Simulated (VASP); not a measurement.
# MgAu3 (Pm-3m) in VASP: notebook

Runs on MgAu3. Level: PBEsol. Tasks: single point, relaxation of volume and atoms at fixed shape.

Everything below comes from runs of VASP 6.6.1. Logs are shortened: lines on timing, memory, paths and dates and some standing lists are left out, and cuts for length are marked.

## 1. The cell of the first run

It takes space group Pm-3m (No. 221, cubic). Conventional cell: a = 4.075 Å, b = 4.075 Å, c = 4.075 Å, α = 90.00°, β = 90.00°, γ = 90.00°. Within 3.8 Å of Mg (site symmetry m-3m) lie 12 Au at 2.88 Å. Within 3.8 Å of Au (site symmetry 4/mmm) lie 4 Mg at 2.88 Å and 8 Au at 2.88 Å.

## 2. Single point, PBEsol

Contents of INCAR:

```
SYSTEM = MgAu3
ALGO = Normal ; EDIFF = 1E-6
ENCUT = 520 ; GGA = PS
ISIF = 2 ; ISMEAR = -1
LASPH = .TRUE. ; LCHARG = .FALSE.
LREAL = .FALSE. ; LWAVE = .FALSE.
NBANDS = 26 ; NELM = 60
PREC = Accurate ; SIGMA = 0.1
```

Contents of KPOINTS:

```
k-points
0
G
  11 11 11
  0 0 0
```

Contents of POSCAR:

```
MgAu3
1.0
    4.0745924744      0.0000000000      0.0000000000
    0.0000000000      4.0745924744      0.0000000000
    0.0000000000      0.0000000000      4.0745924744
Mg Au
1 3
Direct
    0.0000000000      0.0000000000      0.0000000000
    0.5000000000      0.5000000000      0.0000000000
    0.5000000000      0.0000000000      0.5000000000
    0.0000000000      0.5000000000      0.5000000000
```

Potentials or basis: VASP PAW PBE potentials, release 64 (Mg, Au).

Command:

```sh
> cat potpaw_PBE.64/Mg/POTCAR potpaw_PBE.64/Au/POTCAR > POTCAR
> mpirun -np 1 vasp_std > vasp.out
```

OUTCAR:

```text
SYSTEM = MgAu3
   EDIFF = 1E-6
   ENCUT = 520
   GGA = PS
   ISIF = 2
   ISMEAR = -1
   LASPH = .TRUE.
   LREAL = .FALSE.
   NELM = 60
   PREC = Accurate

 ion  position               nearest neighbor table
   1  0.000  0.000  0.000-   2 2.88   3 2.88   4 2.88   3 2.88   4 2.88   2 2.88   4 2.88   4 2.88
                             2 2.88   3 2.88   3 2.88   2 2.88
   2  0.500  0.500  0.000-   1 2.88   3 2.88   4 2.88   3 2.88   4 2.88   1 2.88   3 2.88   3 2.88
                             1 2.88   4 2.88   4 2.88   1 2.88
   3  0.500  0.000  0.500-   1 2.88   2 2.88   4 2.88   1 2.88   2 2.88   2 2.88   4 2.88   2 2.88
                             1 2.88   4 2.88   1 2.88   4 2.88
   4  0.000  0.500  0.500-   1 2.88   2 2.88   3 2.88   1 2.88   2 2.88   1 2.88   3 2.88   1 2.88
                             2 2.88   3 2.88   2 2.88   3 2.88

  LATTYP: Found a simple cubic cell.
 ALAT       =     4.0745924744

  Lattice vectors:

 A1 = (   4.0745924744,   0.0000000000,   0.0000000000)
 A2 = (   0.0000000000,   4.0745924744,   0.0000000000)
 A3 = (   0.0000000000,   0.0000000000,   4.0745924744)

Analysis of symmetry for initial positions (statically):
=====================================================================
 Subroutine PRICEL returns:
 Original cell was already a primitive cell.

 Routine SETGRP: Setting up the symmetry group for a
 simple cubic supercell.

 Subroutine GETGRP returns: Found 48 space group operations
 (whereof 48 operations were pure point group operations)
 out of a pool of 48 trial point group operations.

The static configuration has the point symmetry O_h .

Analysis of symmetry for dynamics (positions and initial velocities):
=====================================================================
 Subroutine PRICEL returns:
 Original cell was already a primitive cell.

 Routine SETGRP: Setting up the symmetry group for a
 simple cubic supercell.

 Subroutine GETGRP returns: Found 48 space group operations
 (whereof 48 operations were pure point group operations)
 out of a pool of 48 trial point group operations.

The dynamic configuration has the point symmetry O_h .

 Subroutine INISYM returns: Found 48 space group operations
 (whereof 48 operations are pure point group operations),
 and found     1 'primitive' translations

----------------------------------------------------------------------------------------

                                     Primitive cell

  volume of cell :      67.6476

  direct lattice vectors                    reciprocal lattice vectors
     4.074592474  0.000000000  0.000000000     0.245423317  0.000000000  0.000000000
     0.000000000  4.074592474  0.000000000     0.000000000  0.245423317  0.000000000
     0.000000000  0.000000000  4.074592474     0.000000000  0.000000000  0.245423317

  length of vectors
     4.074592474  4.074592474  4.074592474     0.245423317  0.245423317  0.245423317

  position of ions in fractional coordinates (direct lattice)
     0.000000000  0.000000000  0.000000000
     0.500000000  0.500000000  0.000000000
     0.500000000  0.000000000  0.500000000
     0.000000000  0.500000000  0.500000000

  ion indices of the primitive-cell ions
   primitive index   ion index
                 1           1
                 2           2
                 3           3
                 4           4

----------------------------------------------------------------------------------------

 KPOINTS: k-points

Automatic generation of k-mesh.
 Grid dimensions read from file:
 generate k-points for:   11   11   11

 Generating k-lattice:

  Cartesian coordinates                     Fractional coordinates (reciprocal lattice)
     0.022311211  0.000000000  0.000000000     0.090909091  0.000000000  0.000000000
     0.000000000  0.022311211  0.000000000     0.000000000  0.090909091  0.000000000
     0.000000000  0.000000000  0.022311211     0.000000000  0.000000000  0.090909091

  Length of vectors
     0.022311211  0.022311211  0.022311211

  Shift w.r.t. Gamma in fractional coordinates (k-lattice)
     0.000000000  0.000000000  0.000000000

 Subroutine IBZKPT returns following result:
 ===========================================

 Found     56 irreducible k-points:

 Following reciprocal coordinates:
            Coordinates               Weight
  0.000000  0.000000  0.000000      1.000000
  0.090909  0.000000  0.000000      6.000000
  0.181818  0.000000  0.000000      6.000000
  0.272727  0.000000  0.000000      6.000000
  0.363636  0.000000  0.000000      6.000000
  0.454545  0.000000  0.000000      6.000000
[... 16 lines left out ...]
  0.181818  0.090909  0.090909     24.000000
  0.272727  0.090909  0.090909     24.000000
 [... further k-points ...]
   k-points           NKPTS =     56   k-points in BZ     NKDIM =     56   number of bands    NBANDS=     26
   number of dos      NEDOS =    301   number of ions     NIONS =      4
   total plane-waves  NPLWV =  27000
   dimension x,y,z NGX =    30 NGY =   30 NGZ =   30
   dimension x,y,z NGXF=    60 NGYF=   60 NGZF=   60
   ions per type =               1   3
   NGX,Y,Z   is equivalent  to a cutoff of  12.24, 12.24, 12.24 a.u.
   NGXF,Y,Z  is equivalent  to a cutoff of  24.48, 24.48, 24.48 a.u.
 SYSTEM =  MgAu3
   PREC   = accura    normal or accurate (medium, high low for compatibility)
   ISTART =      0    job   : 0-new  1-cont  2-samecut
   ICHARG =      2    charge: 1-file 2-atom 10-const
   ISPIN  =      1    spin polarized calculation?
   LNONCOLLINEAR =      F non collinear calculations
   LSORBIT =      F    spin-orbit coupling
   LASPH  =      T    aspherical Exc in radial PAW
   ENCUT  =  520.0 eV  38.22 Ry    6.18 a.u.   7.58  7.58  7.58*2*pi/ulx,y,z
   NELM   =     60;   NELMIN=  2; NELMDL= -5     # of ELM steps
   EDIFF  = 0.1E-05   stopping-criterion for ELM
   LREAL  =      F    real-space projection
   EDIFFG = 0.1E-04   stopping-criterion for IOM
   NSW    =      0    number of steps for IOM
   IBRION =     -1    ionic relax: 0-MD 1-quasi-New 2-CG
   NFREE  =      0    steps in history (QN), initial steepest desc. (CG)
   ISIF   =      2    stress and relaxation
   ISYM   =      2    0-nonsym 1-usesym 2-fastsym
   POTIM  = 0.5000    time-step for ionic-motion
   TEBEG  =    0.0;   TEEND  =   0.0 temperature during run
   PSTRESS=    0.0 pullay stress
   NELECT =      35.0000    total number of electrons
   NUPDOWN=      -1.0000    fix difference up-down
   EMIN   =  10.00;   EMAX   =-10.00  energy-range for DOS
   EFERMI =   0.00;   METHOD = LEGACY
   ISMEAR =    -1;   SIGMA  =   0.10  broadening in eV -4-tet -1-fermi 0-gaus
   EFERMI_NEDOS =   21; number of points for ismear=-14 and -15
   IALGO  =     38    algorithm
   IMIX   =      4    mixing-type and parameters
     AMIX     =   0.40;   BMIX     =  1.00
     AMIX_MAG =   1.60;   BMIX_MAG =  1.00
  volume/ion in A,a.u.               =      16.91       114.13
  Fermi-wavevector in a.u.,A,eV,Ry     =   1.314256  2.483584 23.500923  1.727269
  Thomas-Fermi vector in A             =   2.444522
   LORBIT       =      0    0 simple, 1 ext, 2 COOP (PROOUT), +10 PAW based schemes
   GGA     = PS    functional components
   LHFCALC =     F    Hartree Fock is set to
   AEXX    =    0.0000 exact exchange contribution
   IVDW    =     0    specifies the selected vdW correction
   LEPSILON=     F    determine dielectric tensor
   LRPA    =     F    only Hartree local field effects (RPA)
 non-spin polarized calculation
  energy-cutoff  :      520.00
  volume of cell :       67.65
 maximum number of plane-waves:      1839
   NGX = 15   NGY = 15   NGZ = 15

 number of electron      34.9999988 magnetization

 Free energy of the ion-electron system (eV)
  ---------------------------------------------------
  ext. energy  EPLUGINS =         0.00000000
  ---------------------------------------------------
  free energy    TOTEN  =       -15.14647302 eV

  energy without entropy =      -15.11282080  energy(sigma->0) =      -15.12964691

 E-fermi :   8.3298     XC(G=0): -12.0805

 val. band max:        8.2671569768   @ k =   0.1818   0.1818   0.0909
 cond. band min:       8.3491378190   @ k =   0.1818   0.1818   0.1818
 fundamental gap:      0.0819808421
 Fermi energy:         8.3297639669

 k-point     1 :       0.0000    0.0000    0.0000
  band No.  band energies     occupation
      1      -1.5010      2.00000
      2       1.0494      2.00000
      3       1.7867      2.00000
      4       1.7867      2.00000
      5       1.7867      2.00000
      6       1.8765      2.00000
[... 18 lines left out ...]
     25      17.3942      0.00000
     26      18.3083      0.00000

 k-point     2 :       0.0909    0.0000    0.0000
  band No.  band energies     occupation
      1      -1.4097      2.00000
      2       1.1025      2.00000
      3       1.8080      2.00000
      4       1.8303      2.00000
      5       1.8303      2.00000
      6       1.8784      2.00000
[... 18 lines left out ...]
     25      17.3659      0.00000
     26      17.7278      0.00000

 k-point     3 :       0.1818    0.0000    0.0000
  band No.  band energies     occupation
      1      -1.1405      2.00000
      2       1.2537      2.00000
      3       1.8680      2.00000
      4       1.8782      2.00000
      5       1.9590      2.00000
      6       1.9590      2.00000
[... 18 lines left out ...]
     25      16.8606      0.00000
     26      17.3033      0.00000

 k-point     4 :       0.2727    0.0000    0.0000
  band No.  band energies     occupation
      1      -0.7118      2.00000
      2       1.4724      2.00000
      3       1.8566      2.00000
      4       1.9538      2.00000
      5       2.1656      2.00000
      6       2.1656      2.00000
[... 18 lines left out ...]
     25      17.1713      0.00000
     26      17.9644      0.00000
[... 496 lines left out ...]
      1      -1.2300      2.00000
      2       1.2075      2.00000
      3       1.8372      2.00000
      4       1.8991      2.00000
      5       1.8991      2.00000
      6       2.0059      2.00000
[... 18 lines left out ...]
     25      16.9440      0.00000
     26      18.0183      0.00000

 k-point    23 :       0.1818    0.0909    0.0909
  band No.  band energies     occupation
      1      -0.9672      2.00000
      2       1.3558      2.00000
      3       1.8947      2.00000
      4       1.9462      2.00000
      5       2.0047      2.00000
      6       2.0897      2.00000
[... 18 lines left out ...]
     25      17.2699      0.00000
     26      18.1638      0.00000

 k-point    24 :       0.2727    0.0909    0.0909
  band No.  band energies     occupation
      1      -0.5486      2.00000
      2       1.5713      2.00000
      3       1.9375      2.00000
      4       1.9934      2.00000
      5       2.1982      2.00000
      6       2.2584      2.00000
[... 18 lines left out ...]
     25      17.6012      0.00000
     26      17.7658      0.00000

 [... further k-points ...]

------------------------ aborting loop because EDIFF is reached ----------------------------------------

  FORCE on cell =-STRESS in cart. coord.  units (eV):
  Direction    XX          YY          ZZ          XY          YZ          ZX
  --------------------------------------------------------------------------------------
  -------------------------------------------------------------------------------------
  Total       -0.1364733     -0.1364733     -0.1364733      0.0000000      0.0000000      0.0000000
  in kB       -3.2322552     -3.2322552     -3.2322552      0.0000000      0.0000000      0.0000000
  external PRESSURE =      -3.2322552 kB  Pullay stress =       0.0000000 kB

 VOLUME and BASIS-vectors are now :
 -----------------------------------------------------------------------------
  energy-cutoff  :      520.00
  volume of cell :       67.65
      direct lattice vectors                 reciprocal lattice vectors
     4.074592474  0.000000000  0.000000000     0.245423317  0.000000000  0.000000000
     0.000000000  4.074592474  0.000000000     0.000000000  0.245423317  0.000000000
     0.000000000  0.000000000  4.074592474     0.000000000  0.000000000  0.245423317

 POSITION                                       TOTAL-FORCE (eV/Angst)
 -----------------------------------------------------------------------------------
      0.00000      0.00000      0.00000         0.000000      0.000000      0.000000
      2.03730      2.03730      0.00000         0.000000      0.000000      0.000000
      2.03730      0.00000      2.03730         0.000000      0.000000      0.000000
      0.00000      2.03730      2.03730         0.000000      0.000000      0.000000
 -----------------------------------------------------------------------------------
    total drift:                                0.000000      0.000000     -0.000000

  FREE ENERGIE OF THE ION-ELECTRON SYSTEM (eV)
  ---------------------------------------------------
  free  energy   TOTEN  =       -15.1464730173 eV

  energy  without entropy=      -15.1128208049  energy(sigma->0) =      -15.12964691
```

It took 63 s on 1 thread of Oxide Virtual Turin-like, shared host; peak memory 0.19 GiB.

What came out:

| Item | Value |
| --- | --- |
| Free energy | -15.1465 eV |
| Pressure | -0.3 GPa |
| Band gap on the k mesh | zero (an odd number of electrons rules out a gap without spin polarisation) |

Levels at points of the mesh, in eV from the Fermi level:
```csv
k point,band 15,band 16,band 17,band 18,band 19,band 20
"(0.00, 0.00, 0.00)",-2.01,-2.01,0.45,0.45,0.45,4.21
```

Caveat: the PAW data sets were made with another functional, which shifts forces and pressure a little; spin-orbit coupling is left out, which moves the levels of the heavy elements.

## 3. Relaxation of volume and atoms at fixed shape, PBEsol

This run uses another cell than the first one, of 17.31 Å³/atom.

Contents of INCAR:

```
PREC = Accurate ; ENCUT = 600
EDIFF = 1E-7 ; ISMEAR = -1
SIGMA = 0.1 ; LREAL = False
LASPH = True ; NELM = 100
ALGO = Normal ; ISIF = 8
LWAVE = False ; LCHARG = False
GGA = PS ; IBRION = 2
NSW = 80 ; EDIFFG = -0.02
```

Contents of KPOINTS:

```
regular mesh
0
Gamma
  11 11 11
```

Contents of POSCAR:

```
MgAu3
1.0
    4.1065270000      0.0000000000      0.0000000000
    0.0000000000      4.1065270000      0.0000000000
    0.0000000000      0.0000000000      4.1065270000
Mg Au
1 3
Direct
    0.0000000000      0.0000000000      0.0000000000
    0.5000000000      0.5000000000      0.0000000000
    0.5000000000      0.0000000000      0.5000000000
    0.0000000000      0.5000000000      0.5000000000
```

Potentials or basis: VASP PAW PBE potentials, release 64 (Mg, Au).

Command:

```sh
> cat potpaw_PBE.64/Mg/POTCAR potpaw_PBE.64/Au/POTCAR > POTCAR
> mpirun -np 1 vasp_std > vasp.out
```

It took 3.9 min on 1 thread of Oxide Virtual Turin-like, shared host; peak memory 0.24 GiB.

It converged, with:

```yaml
Free_energy: -15.1466 eV
Relaxed_volume: 16.89 Å³/atom
Relaxed_cell: a = 4.072 Å, b = 4.072 Å, c = 4.072 Å, α = 90.00°, β = 90.00°, γ = 90.00°
Space_group_after_relaxing_to_0.1_Å: Pm-3m (No. 221)
Energy_gained_by_relaxing: 4.4 meV/atom
Ionic_steps: 3
Pressure_after_relaxing: 0.0 GPa
Band_gap_on_the_k_mesh: zero (an odd number of electrons rules out a gap without spin polarisation)
```

The path:
```
step  energy change (eV)  largest force (eV/Å)  pressure (GPa)  volume (Å³)
   1              0.0000                0.0000           -3.20        69.25
   2              0.0014                0.0000            3.70        65.85
   3             -0.0176                0.0000           -0.01        67.54
```

Final structure:
```xyz
4
Lattice="4.0725 0.0000 0.0000 0.0000 4.0725 0.0000 0.0000 0.0000 4.0725" Properties=species:S:1:pos:R:3 pbc="T T T"
Mg    0.0000    0.0000    0.0000
Au    2.0362    2.0362    0.0000
Au    2.0362    0.0000    2.0362
Au    0.0000    2.0362    2.0362
```

Levels at points of the mesh, in eV from the Fermi level:
| k point | band 13 | band 14 | band 15 | band 16 | band 17 | band 18 | band 19 | band 20 | band 21 |
| --- | --- | --- | --- | --- | --- | --- | --- | --- | --- |
| (0.00, 0.00, 0.00) | -2.43 | -2.01 | -2.01 | -2.01 | 0.45 | 0.45 | 0.45 | 4.22 | 4.22 |

Caveat: the PAW data sets were made with another functional, which shifts forces and pressure a little; spin-orbit coupling is left out, which moves the levels of the heavy elements.

The gap in the log of VASP goes by the Fermi energy; the results here count the filled bands.